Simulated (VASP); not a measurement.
# CaH3Pd (Pm-3m) in VASP: a series of runs

CaH3Pd is run at these levels: r2SCAN; tasks: single point.

All numbers are computed with VASP 6.6.1; they aren't measurements. Logs are shortened: lines on timing, memory, paths and dates and some standing lists are left out, and cuts for length are marked.

## (1) The cell of the first run

Symmetry: Pm-3m, No. 221, cubic system. Conventional cell: a = 3.625 Å, b = 3.625 Å, c = 3.625 Å, α = 90.00°, β = 90.00°, γ = 90.00°. Ca (site symmetry m-3m) has 12 H at 2.56 Å and 8 Pd at 3.14 Å within 3.4 Å. Within 2.4 Å of H (site symmetry 4/mmm) lie 2 Pd at 1.81 Å. Pd (site symmetry m-3m) has 6 H at 1.81 Å within 2.4 Å.

## (2) Single point, r2SCAN (9.53 Å³/atom)

POSCAR reads:

```
CaH3Pd
1.0
    3.6248271280      0.0000000000      0.0000000000
    0.0000000000      3.6248271280      0.0000000000
    0.0000000000      0.0000000000      3.6248271280
Ca H Pd
1 3 1
Direct
    0.5000000000      0.5000000000      0.5000000000
    0.5000000000      0.0000000000      0.0000000000
    0.0000000000      0.5000000000      0.0000000000
    0.0000000000      0.0000000000      0.5000000000
    0.0000000000      0.0000000000      0.0000000000
```

INCAR.step1 reads:

```
SYSTEM = CaH3Pd
ALGO     = Normal         ! electronic algorithm
EDIFF    = 1E-4           ! SCF threshold, eV
ENCUT    = 520            ! plane-wave cutoff, eV
GGA      = PE             ! functional
ISMEAR   = 0              ! smearing method
LASPH    = .True.         ! aspherical terms in the spheres
LCHARG   = .False.        ! write CHGCAR
LREAL    = .False.        ! projectors in reciprocal space
LWAVE    = .True.         ! write WAVECAR
NBANDS   = 20             ! bands
NELM     = 80             ! most SCF steps
PREC     = Accurate       ! precision mode
SIGMA    = 0.1            ! smearing width, eV
```

INCAR.step2 reads:

```
SYSTEM = CaH3Pd
ALGO     = Normal         ! electronic algorithm
EDIFF    = 1E-7           ! SCF threshold, eV
ENCUT    = 520            ! plane-wave cutoff, eV
ISIF     = 2              ! what is computed and relaxed
ISMEAR   = 0              ! smearing method
ISTART   = 1            
LASPH    = .True.         ! aspherical terms in the spheres
LCHARG   = .True.         ! write CHGCAR
LELF     = .True.         ! ELF
LMIXTAU  = .True.       
LREAL    = .False.        ! projectors in reciprocal space
LVHAR    = .True.       
LWAVE    = .False.        ! write WAVECAR
METAGGA  = R2SCAN         ! meta-GGA
NBANDS   = 20             ! bands
NELM     = 80             ! most SCF steps
PREC     = Accurate       ! precision mode
SIGMA    = 0.1            ! smearing width, eV
```

KPOINTS reads:

```
k-points
0
Gamma
  10 10 10
  0 0 0
```

Potentials or basis: VASP PAW PBE potentials, release 64 (Ca_sv, H, Pd).

On the command line:

```console
$ cat potpaw_PBE.64/Ca_sv/POTCAR potpaw_PBE.64/H/POTCAR potpaw_PBE.64/Pd/POTCAR > POTCAR
$ cp INCAR.step1 INCAR
$ mpirun -np 1 vasp_std > vasp.out
$ cp INCAR.step2 INCAR
$ mpirun -np 1 vasp_std > vasp.out
```

OUTCAR:

```text
SYSTEM = CaH3Pd
   EDIFF = 1E-7
   ENCUT = 520
   ISIF = 2
   ISMEAR = 0
   ISTART = 1
   LASPH = .True.
   LREAL = .False.
   METAGGA = R2SCAN
   NELM = 80
   PREC = Accurate

 ion  position               nearest neighbor table
   1  0.500  0.500  0.500-   5 3.14   5 3.14   5 3.14   5 3.14   5 3.14   5 3.14   5 3.14   5 3.14

   2  0.500  0.000  0.000-   5 1.81   5 1.81
   3  0.000  0.500  0.000-   5 1.81   5 1.81
   4  0.000  0.000  0.500-   5 1.81   5 1.81
   5  0.000  0.000  0.000-   2 1.81   3 1.81   4 1.81   4 1.81   3 1.81   2 1.81   1 3.14   1 3.14
                             1 3.14   1 3.14   1 3.14   1 3.14   1 3.14   1 3.14

  LATTYP: Found a simple cubic cell.
 ALAT       =     3.6248271280

  Lattice vectors:

 A1 = (   3.6248271280,   0.0000000000,   0.0000000000)
 A2 = (   0.0000000000,   3.6248271280,   0.0000000000)
 A3 = (   0.0000000000,   0.0000000000,   3.6248271280)

Analysis of symmetry for initial positions (statically):
=====================================================================
 Subroutine PRICEL returns:
 Original cell was already a primitive cell.

 Routine SETGRP: Setting up the symmetry group for a
 simple cubic supercell.

 Subroutine GETGRP returns: Found 48 space group operations
 (whereof 48 operations were pure point group operations)
 out of a pool of 48 trial point group operations.

The static configuration has the point symmetry O_h .

Analysis of symmetry for dynamics (positions and initial velocities):
=====================================================================
 Subroutine PRICEL returns:
 Original cell was already a primitive cell.

 Routine SETGRP: Setting up the symmetry group for a
 simple cubic supercell.

 Subroutine GETGRP returns: Found 48 space group operations
 (whereof 48 operations were pure point group operations)
 out of a pool of 48 trial point group operations.

The dynamic configuration has the point symmetry O_h .

 Subroutine INISYM returns: Found 48 space group operations
 (whereof 48 operations are pure point group operations),
 and found     1 'primitive' translations

----------------------------------------------------------------------------------------

                                     Primitive cell

  volume of cell :      47.6280

  direct lattice vectors                    reciprocal lattice vectors
     3.624827128  0.000000000  0.000000000     0.275875225  0.000000000  0.000000000
     0.000000000  3.624827128  0.000000000     0.000000000  0.275875225  0.000000000
     0.000000000  0.000000000  3.624827128     0.000000000  0.000000000  0.275875225

  length of vectors
     3.624827128  3.624827128  3.624827128     0.275875225  0.275875225  0.275875225

  position of ions in fractional coordinates (direct lattice)
     0.500000000  0.500000000  0.500000000
     0.500000000  0.000000000  0.000000000
     0.000000000  0.500000000  0.000000000
     0.000000000  0.000000000  0.500000000
     0.000000000  0.000000000  0.000000000

  ion indices of the primitive-cell ions
   primitive index   ion index
                 1           1
                 2           2
                 3           3
                 4           4
                 5           5

----------------------------------------------------------------------------------------

 KPOINTS: k-points

Automatic generation of k-mesh.
 Grid dimensions read from file:
 generate k-points for:   10   10   10

 Generating k-lattice:

  Cartesian coordinates                     Fractional coordinates (reciprocal lattice)
     0.027587523  0.000000000  0.000000000     0.100000000  0.000000000  0.000000000
     0.000000000  0.027587523  0.000000000     0.000000000  0.100000000  0.000000000
     0.000000000  0.000000000  0.027587523     0.000000000  0.000000000  0.100000000

  Length of vectors
     0.027587523  0.027587523  0.027587523

  Shift w.r.t. Gamma in fractional coordinates (k-lattice)
     0.000000000  0.000000000  0.000000000

 Subroutine IBZKPT returns following result:
 ===========================================

 Found     56 irreducible k-points:

 Following reciprocal coordinates:
            Coordinates               Weight
  0.000000  0.000000  0.000000      1.000000
  0.100000  0.000000  0.000000      6.000000
  0.200000  0.000000  0.000000      6.000000
  0.300000  0.000000  0.000000      6.000000
  0.400000  0.000000  0.000000      6.000000
  0.500000  0.000000  0.000000      3.000000
[... 16 lines left out ...]
  0.200000  0.100000  0.100000     24.000000
  0.300000  0.100000  0.100000     24.000000
 [... further k-points ...]
   k-points           NKPTS =     56   k-points in BZ     NKDIM =     56   number of bands    NBANDS=     20
   number of dos      NEDOS =    301   number of ions     NIONS =      5
   total plane-waves  NPLWV =  21952
   dimension x,y,z NGX =    28 NGY =   28 NGZ =   28
   dimension x,y,z NGXF=    56 NGYF=   56 NGZF=   56
   ions per type =               1   3   1
   NGX,Y,Z   is equivalent  to a cutoff of  12.84, 12.84, 12.84 a.u.
   NGXF,Y,Z  is equivalent  to a cutoff of  25.68, 25.68, 25.68 a.u.
 SYSTEM =  CaH3Pd
   PREC   = accura    normal or accurate (medium, high low for compatibility)
   ISTART =      1    job   : 0-new  1-cont  2-samecut
   ICHARG =      0    charge: 1-file 2-atom 10-const
   ISPIN  =      1    spin polarized calculation?
   LNONCOLLINEAR =      F non collinear calculations
   LSORBIT =      F    spin-orbit coupling
   LASPH  =      T    aspherical Exc in radial PAW
   ENCUT  =  520.0 eV  38.22 Ry    6.18 a.u.   6.74  6.74  6.74*2*pi/ulx,y,z
   NELM   =     80;   NELMIN=  2; NELMDL=  0     # of ELM steps
   EDIFF  = 0.1E-06   stopping-criterion for ELM
   LREAL  =      F    real-space projection
   EDIFFG = 0.1E-05   stopping-criterion for IOM
   NSW    =      0    number of steps for IOM
   IBRION =     -1    ionic relax: 0-MD 1-quasi-New 2-CG
   NFREE  =      0    steps in history (QN), initial steepest desc. (CG)
   ISIF   =      2    stress and relaxation
   ISYM   =      2    0-nonsym 1-usesym 2-fastsym
   POTIM  = 0.5000    time-step for ionic-motion
   TEBEG  =    0.0;   TEEND  =   0.0 temperature during run
   PSTRESS=    0.0 pullay stress
   NELECT =      23.0000    total number of electrons
   NUPDOWN=      -1.0000    fix difference up-down
   EMIN   =  10.00;   EMAX   =-10.00  energy-range for DOS
   EFERMI =   0.00;   METHOD = LEGACY
   ISMEAR =     0;   SIGMA  =   0.10  broadening in eV -4-tet -1-fermi 0-gaus
   EFERMI_NEDOS =   21; number of points for ismear=-14 and -15
   IALGO  =     38    algorithm
   IMIX   =      4    mixing-type and parameters
     AMIX     =   0.40;   BMIX     =  1.00
     AMIX_MAG =   1.60;   BMIX_MAG =  1.00
  volume/ion in A,a.u.               =       9.53        64.28
  Fermi-wavevector in a.u.,A,eV,Ry     =   1.284390  2.427145 22.444944  1.649657
  Thomas-Fermi vector in A             =   2.416586
   LORBIT       =      0    0 simple, 1 ext, 2 COOP (PROOUT), +10 PAW based schemes
   METAGGA = R2SCAN    functional components
   LHFCALC =     F    Hartree Fock is set to
   AEXX    =    0.0000 exact exchange contribution
   IVDW    =     0    specifies the selected vdW correction
   LEPSILON=     F    determine dielectric tensor
   LRPA    =     F    only Hartree local field effects (RPA)
 non-spin polarized calculation
 Gauss-broadening in eV      SIGMA  =   0.10
  energy-cutoff  :      520.00
  volume of cell :       47.63
 maximum number of plane-waves:      1328
 NGX is ok and might be reduce to    28
   NGX = 13   NGY = 13   NGZ = 13

 number of electron      23.0000013 magnetization

 Free energy of the ion-electron system (eV)
  ---------------------------------------------------
  ext. energy  EPLUGINS =         0.00000000
  ---------------------------------------------------
  free energy    TOTEN  =       -43.16811546 eV

  energy without entropy =      -43.16495759  energy(sigma->0) =      -43.16653652

 E-fermi :   6.7537     XC(G=0): -11.5859

 val. band max:        6.6112158870   @ k =   0.3000   0.2000   0.2000
 cond. band min:       6.7956428951   @ k =   0.2000   0.1000   0.0000
 fundamental gap:      0.1844270081
 Fermi energy:         6.7536672887

 k-point     1 :       0.0000    0.0000    0.0000
  band No.  band energies     occupation
      1     -36.7145      2.00000
      2     -16.8103      2.00000
      3     -16.8103      2.00000
      4     -16.8103      2.00000
      5      -3.8252      2.00000
      6      -1.4544      2.00000
[... 12 lines left out ...]
     19      12.6452      0.00000
     20      12.6452      0.00000

 k-point     2 :       0.1000    0.0000    0.0000
  band No.  band energies     occupation
      1     -36.7131      2.00000
      2     -16.8309      2.00000
      3     -16.8089      2.00000
      4     -16.8089      2.00000
      5      -3.6982      2.00000
      6      -1.4284      2.00000
[... 12 lines left out ...]
     19      12.4088      0.00000
     20      13.0704      0.00000

 k-point     3 :       0.2000    0.0000    0.0000
  band No.  band energies     occupation
      1     -36.7096      2.00000
      2     -16.8846      2.00000
      3     -16.8053      2.00000
      4     -16.8053      2.00000
      5      -3.3452      2.00000
      6      -1.3591      2.00000
[... 12 lines left out ...]
     19      13.5424      0.00000
     20      13.5424      0.00000

 k-point     4 :       0.3000    0.0000    0.0000
  band No.  band energies     occupation
      1     -36.7051      2.00000
      2     -16.9499      2.00000
      3     -16.8008      2.00000
      4     -16.8008      2.00000
      5      -2.8622      2.00000
      6      -1.2705      2.00000
[... 12 lines left out ...]
     19      14.8317      0.00000
     20      14.8317      0.00000

 k-point     5 :       0.4000    0.0000    0.0000
  band No.  band energies     occupation
      1     -36.7015      2.00000
      2     -17.0019      2.00000
      3     -16.7971      2.00000
      4     -16.7971      2.00000
      5      -2.4308      2.00000
      6      -1.1960      2.00000
[... 12 lines left out ...]
     19      16.2241      0.00000
     20      16.2241      0.00000
[... 353 lines left out ...]
      6       1.1347      2.00000
[... 12 lines left out ...]
     19      13.7761      0.00000
     20      13.8440      0.00000

 k-point    22 :       0.1000    0.1000    0.1000
  band No.  band energies     occupation
      1     -36.7104      2.00000
      2     -16.8331      2.00000
      3     -16.8247      2.00000
      4     -16.8247      2.00000
      5      -3.4483      2.00000
      6      -1.2950      2.00000
[... 12 lines left out ...]
     19      13.5219      0.00000
     20      13.5219      0.00000

 k-point    23 :       0.2000    0.1000    0.1000
  band No.  band energies     occupation
      1     -36.7069      2.00000
      2     -16.8803      2.00000
      3     -16.8245      2.00000
      4     -16.8207      2.00000
      5      -3.1040      2.00000
      6      -1.2339      2.00000
[... 12 lines left out ...]
     19      14.0862      0.00000
     20      14.2421      0.00000

 k-point    24 :       0.3000    0.1000    0.1000
  band No.  band energies     occupation
      1     -36.7026      2.00000
      2     -16.9433      2.00000
      3     -16.8186      2.00000
      4     -16.8158      2.00000
      5      -2.6391      2.00000
      6      -1.1559      2.00000
[... 12 lines left out ...]
     19      14.9501      0.00000
     20      15.1618      0.00000

 [... further k-points ...]

------------------------ aborting loop because EDIFF is reached ----------------------------------------

  FORCE on cell =-STRESS in cart. coord.  units (eV):
  Direction    XX          YY          ZZ          XY          YZ          ZX
  --------------------------------------------------------------------------------------
  -------------------------------------------------------------------------------------
  Total        2.1605957      2.1605957      2.1605957     -0.0000000     -0.0000000      0.0000000
  in kB       72.6812183     72.6812183     72.6812183     -0.0000000     -0.0000000      0.0000000
  external PRESSURE =      72.6812183 kB  Pullay stress =       0.0000000 kB

 VOLUME and BASIS-vectors are now :
 -----------------------------------------------------------------------------
  energy-cutoff  :      520.00
  volume of cell :       47.63
      direct lattice vectors                 reciprocal lattice vectors
     3.624827128  0.000000000  0.000000000     0.275875225  0.000000000  0.000000000
     0.000000000  3.624827128  0.000000000     0.000000000  0.275875225  0.000000000
     0.000000000  0.000000000  3.624827128     0.000000000  0.000000000  0.275875225

 POSITION                                       TOTAL-FORCE (eV/Angst)
 -----------------------------------------------------------------------------------
      1.81241      1.81241      1.81241         0.000000      0.000000      0.000000
      1.81241      0.00000      0.00000         0.000000      0.000000      0.000000
      0.00000      1.81241      0.00000         0.000000      0.000000      0.000000
      0.00000      0.00000      1.81241         0.000000      0.000000      0.000000
      0.00000      0.00000      0.00000         0.000000      0.000000      0.000000
 -----------------------------------------------------------------------------------
    total drift:                               -0.000000      0.000000      0.000000

  FREE ENERGIE OF THE ION-ELECTRON SYSTEM (eV)
  ---------------------------------------------------
  free  energy   TOTEN  =       -43.1681154578 eV

  energy  without entropy=      -43.1649575876  energy(sigma->0) =      -43.16653652
```

Wall time 2.5 min (1 thread of Intel Xeon Platinum 8259CL at 2.50GHz (Skylake/Cascade Lake), shared host); peak memory 0.21 GiB.

What came out:

```yaml
Free_energy: -43.1681 eV
Pressure: 7.3 GPa
Band_gap_on_the_k_mesh: zero (an odd number of electrons rules out a gap without spin polarisation)
```

Levels at points of the mesh, in eV from the Fermi level:
| k point | band 8 | band 9 | band 10 | band 11 | band 12 | band 13 | band 14 | band 15 | band 16 | band 17 |
| --- | --- | --- | --- | --- | --- | --- | --- | --- | --- | --- |
| (0.00, 0.00, 0.00) | -3.90 | -3.90 | -3.90 | 1.58 | 1.58 | 4.58 | 4.58 | 4.58 | 4.63 | 4.63 |
| (0.50, 0.00, 0.00) | -4.21 | -4.21 | -3.79 | -3.20 | 1.20 | 2.00 | 2.00 | 4.14 | 4.37 | 5.13 |
| (0.50, 0.50, 0.00) | -5.27 | -4.41 | -4.41 | -3.83 | -2.42 | 1.99 | 3.91 | 3.91 | 5.18 | 6.25 |
| (0.50, 0.50, 0.50) | -4.80 | -4.80 | -4.80 | -3.80 | -3.80 | 1.41 | 5.30 | 5.30 | 5.59 | 5.59 |

Caveat: the cell stands under pressure; the PAW data sets were made with another functional, which shifts forces and pressure a little.

## (3) Single point, r2SCAN (9.83 Å³/atom)

This run uses another cell than the first one, of 9.83 Å³/atom.

Edit POSCAR of step 2 so:

```diff
@@ -2,5 +2,5 @@
 1.0
-    3.6248271280      0.0000000000      0.0000000000
-    0.0000000000      3.6248271280      0.0000000000
-    0.0000000000      0.0000000000      3.6248271280
+    3.6629860072      0.0000000000      0.0000000000
+    0.0000000000      3.6629860072      0.0000000000
+    0.0000000000      0.0000000000      3.6629860072
 Ca H Pd
```

INCAR.step1 reads:

```
SYSTEM = CaH3Pd
ALGO = Normal ; EDIFF = 1E-4
ENCUT = 520 ; GGA = PE
ISMEAR = 0 ; LASPH = .True.
LCHARG = .False. ; LREAL = .False.
LWAVE = .True. ; NBANDS = 20
NELM = 100 ; PREC = Accurate
SIGMA = 0.1
```

INCAR.step2 reads:

```
SYSTEM = CaH3Pd
ALGO = Normal ; EDIFF = 1E-6
ENCUT = 520 ; ISIF = 2
ISMEAR = 0 ; ISTART = 1
LASPH = .True. ; LCHARG = .True.
LELF = .True. ; LMIXTAU = .True.
LREAL = .False. ; LVHAR = .True.
LWAVE = .False. ; METAGGA = R2SCAN
NBANDS = 20 ; NELM = 100
PREC = Accurate ; SIGMA = 0.1
```

KPOINTS is that of step 2.

Potentials or basis: VASP PAW PBE potentials, release 64 (Ca_sv, H, Pd).

On the command line:

```console
$ cat potpaw_PBE.64/Ca_sv/POTCAR potpaw_PBE.64/H/POTCAR potpaw_PBE.64/Pd/POTCAR > POTCAR
$ cp INCAR.step1 INCAR
$ mpirun -np 1 vasp_std > vasp.out
$ cp INCAR.step2 INCAR
$ mpirun -np 1 vasp_std > vasp.out
```

Run time: 2.4 min. Hardware: 1 thread of Intel Xeon Platinum 8259CL at 2.50GHz (Skylake/Cascade Lake), shared host; peak memory 0.2 GiB.

The run converged. Its results:

| Item | Value |
| --- | --- |
| Free energy | -43.2205 eV |
| Pressure | 3.5 GPa |
| Band gap on the k mesh | zero (an odd number of electrons rules out a gap without spin polarisation) |

Levels at points of the mesh, in eV from the Fermi level:
```tsv
k point	band 8	band 9	band 10	band 11	band 12	band 13	band 14	band 15	band 16	band 17
(0.00, 0.00, 0.00)	-3.77	-3.77	-3.77	1.57	1.57	4.52	4.52	4.52	4.57	4.57
(0.50, 0.00, 0.00)	-4.07	-4.07	-3.67	-3.12	1.28	2.04	2.04	3.98	4.33	5.05
(0.50, 0.50, 0.00)	-5.08	-4.25	-4.25	-3.70	-2.35	1.98	3.87	3.87	5.10	6.11
(0.50, 0.50, 0.50)	-4.64	-4.64	-4.64	-3.68	-3.68	1.37	5.21	5.21	5.45	5.45
```

Caveat: the cell stands under pressure; the PAW data sets were made with another functional, which shifts forces and pressure a little.
